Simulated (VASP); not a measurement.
# TaRu (Cmmm) in VASP: a series of runs, part 2 of 2

VASP 6.6.1. The steps go on from the part before.

### 3 Single point, PBEsol (strain +0.080 along x and y, +0.080 along z)

Contents of INCAR:

```
PREC = Accurate
ENCUT = 520
EDIFF = 1E-6
ISMEAR = 0
SIGMA = 0.15
LREAL = False
LASPH = True
NELM = 100
ALGO = Fast
ISIF = 2
LWAVE = False
LCHARG = False
GGA = PS
NBANDS = 20
```

Contents of KPOINTS:

```
Automatic mesh
0
Gamma
  18 18 12
```

Contents of POSCAR:

```
TaRu
1.0
    1.7864517600     -2.5289420400      0.0000000000
    1.7864517600      2.5289420400      0.0000000000
    0.0000000000      0.0000000000      4.4954168400
Ta Ru
1 1
Direct
    0.5000000000      0.5000000000      0.5000000000
    0.0000000000      0.0000000000      0.0000000000
```

Potentials or basis: VASP PAW PBE potentials, release 64 (Ta_pv, Ru_pv).

Run with:

```
cat potpaw_PBE.64/Ta_pv/POTCAR potpaw_PBE.64/Ru_pv/POTCAR > POTCAR
mpirun -np 1 vasp_std > vasp.out
```

OUTCAR:

```text
PREC = Accurate
   ENCUT = 520
   EDIFF = 1E-6
   ISMEAR = 0
   LREAL = False
   LASPH = True
   NELM = 100
   ISIF = 2
   GGA = PS

 ion  position               nearest neighbor table
   1  0.500  0.500  0.500-   2 2.87   2 2.87   2 2.87   2 2.87   2 3.38   2 3.38   2 3.38   2 3.38

   2  0.000  0.000  0.000-   1 2.87   1 2.87   1 2.87   1 2.87   1 3.38   1 3.38   1 3.38   1 3.38

  LATTYP: Found a base centered orthorhombic cell.
 ALAT       =     3.5729035200
 B/A-ratio  =     1.4156229105
 C/A-ratio  =     1.2581970979

  Lattice vectors:

 A1 = (   1.7864517600,  -2.5289420400,   0.0000000000)
 A2 = (   1.7864517600,   2.5289420400,   0.0000000000)
 A3 = (   0.0000000000,   0.0000000000,   4.4954168400)

Analysis of symmetry for initial positions (statically):
=====================================================================
 Subroutine PRICEL returns:
 Original cell was already a primitive cell.

 Routine SETGRP: Setting up the symmetry group for a
 base centered orthorhombic supercell.

 Subroutine GETGRP returns: Found  8 space group operations
 (whereof  8 operations were pure point group operations)
 out of a pool of  8 trial point group operations.

The static configuration has the point symmetry D_2h.

Analysis of symmetry for dynamics (positions and initial velocities):
=====================================================================
 Subroutine PRICEL returns:
 Original cell was already a primitive cell.

 Routine SETGRP: Setting up the symmetry group for a
 base centered orthorhombic supercell.

 Subroutine GETGRP returns: Found  8 space group operations
 (whereof  8 operations were pure point group operations)
 out of a pool of  8 trial point group operations.

The dynamic configuration has the point symmetry D_2h.
[... 111 lines left out ...]
   NUPDOWN=      -1.0000    fix difference up-down
   EMIN   =  10.00;   EMAX   =-10.00  energy-range for DOS
   EFERMI =   0.00;   METHOD = LEGACY
   ISMEAR =     0;   SIGMA  =   0.15  broadening in eV -4-tet -1-fermi 0-gaus
   EFERMI_NEDOS =   21; number of points for ismear=-14 and -15
   IALGO  =     68    algorithm
   IMIX   =      4    mixing-type and parameters
     AMIX     =   0.40;   BMIX     =  1.00
     AMIX_MAG =   1.60;   BMIX_MAG =  1.00
  volume/ion in A,a.u.               =      20.31       137.06
  Fermi-wavevector in a.u.,A,eV,Ry     =   1.392552  2.631542 26.384437  1.939201
  Thomas-Fermi vector in A             =   2.516284
   LORBIT       =      0    0 simple, 1 ext, 2 COOP (PROOUT), +10 PAW based schemes
   GGA     = PS    functional components
   LHFCALC =     F    Hartree Fock is set to
   AEXX    =    0.0000 exact exchange contribution
   IVDW    =     0    specifies the selected vdW correction
   LEPSILON=     F    determine dielectric tensor
   LRPA    =     F    only Hartree local field effects (RPA)
 non-spin polarized calculation
 RMM-DIIS sequential band-by-band and
 Gauss-broadening in eV      SIGMA  =   0.15
  energy-cutoff  :      520.00
  volume of cell :       40.62
 maximum number of plane-waves:      1120
   NGX = 11   NGY = 11   NGZ = 17

 number of electron      25.0000004 magnetization

 Free energy of the ion-electron system (eV)
  ---------------------------------------------------
  ext. energy  EPLUGINS =         0.00000000
  ---------------------------------------------------
  free energy    TOTEN  =       -21.48327472 eV

  energy without entropy =      -21.44849147  energy(sigma->0) =      -21.46588309

 E-fermi :   5.9445     XC(G=0): -12.0335

 val. band max:        5.9425313800   @ k =   0.3333   0.0556   0.1667
 cond. band min:       5.9458996865   @ k =   0.2778   0.1667   0.0000
 fundamental gap:      0.0033683066
 Fermi energy:         5.9444610403

 k-point     1 :       0.0000    0.0000    0.0000
  band No.  band energies     occupation
      1     -36.4552      2.00000
      2     -36.3410      2.00000
      3     -36.2771      2.00000
      4     -28.9832      2.00000
      5     -28.7441      2.00000
      6     -28.6920      2.00000
[... 541 lines left out ...]
     19      14.1732      0.00000
     20      16.2287      0.00000

 [... further k-points ...]

------------------------ aborting loop because EDIFF is reached ----------------------------------------

  FORCE on cell =-STRESS in cart. coord.  units (eV):
  Direction    XX          YY          ZZ          XY          YZ          ZX
  --------------------------------------------------------------------------------------
  -------------------------------------------------------------------------------------
  Total       -9.7693928     -9.0329160    -10.8620271      0.0000000      0.0000000      0.0000000
  in kB     -385.3434861   -356.2939281   -428.4413046      0.0000000      0.0000000      0.0000000
  external PRESSURE =    -390.0262396 kB  Pullay stress =       0.0000000 kB

 VOLUME and BASIS-vectors are now :
 -----------------------------------------------------------------------------
  energy-cutoff  :      520.00
  volume of cell :       40.62
      direct lattice vectors                 reciprocal lattice vectors
     1.786451760 -2.528942040  0.000000000     0.279884412 -0.197711135  0.000000000
     1.786451760  2.528942040  0.000000000     0.279884412  0.197711135  0.000000000
     0.000000000  0.000000000  4.495416840     0.000000000  0.000000000  0.222448782

 POSITION                                       TOTAL-FORCE (eV/Angst)
 -----------------------------------------------------------------------------------
      1.78645      0.00000      2.24771         0.000000      0.000000      0.000000
      0.00000      0.00000      0.00000        -0.000000      0.000000      0.000000
 -----------------------------------------------------------------------------------
    total drift:                                0.000000     -0.000000      0.000000

  FREE ENERGIE OF THE ION-ELECTRON SYSTEM (eV)
  ---------------------------------------------------
  free  energy   TOTEN  =       -21.4832747205 eV

  energy  without entropy=      -21.4484914668  energy(sigma->0) =      -21.46588309
```

stdout:

```text
POSCAR found type information on POSCAR TaRu
 POSCAR found :  2 types and       2 ions
 scaLAPACK will be used
 -----------------------------------------------------------------------------
|                                                                             |
|                                                                             |
|     You enforced a specific xc type in the INCAR file but a different       |
|     I HOPE YOU KNOW WHAT YOU ARE DOING!                                     |
|                                                                             |
 -----------------------------------------------------------------------------

 LDA part: xc-table for (Slater+PW92), standard interpolation
 POSCAR, INCAR and KPOINTS ok, starting setup
 FFT: planning ... GRIDC
 FFT: planning ... GRID_SOFT
 FFT: planning ... GRID
 WAVECAR not read
 entering main loop
```

Run time: 8.3 min. Hardware: 1 thread of Intel Xeon Platinum 8375C at 2.90GHz (Ice Lake), shared host; peak memory 0.58 GiB.

What came out:

```yaml
Free_energy: -21.4833 eV
Pressure: -39.0 GPa
Band_gap_on_the_k_mesh: zero (an odd number of electrons rules out a gap without spin polarisation)
```

Stress tensor (GPa, compression positive):
```
-38.53   0.00   0.00
  0.00 -35.63   0.00
  0.00   0.00 -42.84
```

Levels at points of the mesh, in eV from the Fermi level:
| k point | band 10 | band 11 | band 12 | band 13 | band 14 | band 15 |
| --- | --- | --- | --- | --- | --- | --- |
| (0.00, 0.00, 0.00) | -1.94 | -1.14 | -0.25 | -0.16 | 0.68 | 1.82 |
| (0.50, 0.00, 0.00) | -2.12 | -1.32 | -1.04 | -0.55 | -0.02 | 2.24 |
| (0.50, 0.50, 0.00) | -2.97 | 0.29 | 0.73 | 1.36 | 2.23 | 2.88 |
| (0.00, 0.00, 0.50) | -1.49 | -0.87 | -0.79 | -0.50 | -0.34 | 0.17 |
| (0.50, 0.00, 0.50) | -2.20 | -0.21 | 0.36 | 0.62 | 0.77 | 1.63 |
| (0.50, 0.50, 0.50) | -2.07 | -1.55 | -0.83 | 0.22 | 0.77 | 1.35 |

Caveat: the cell differs from its parent crystal (strain +0.080 along x and y, +0.080 along z); the stress differs along the axes, from -43 to -36 GPa; the PAW data sets were made with another functional, which shifts forces and pressure a little; spin-orbit coupling is left out, which moves the levels of the heavy elements.
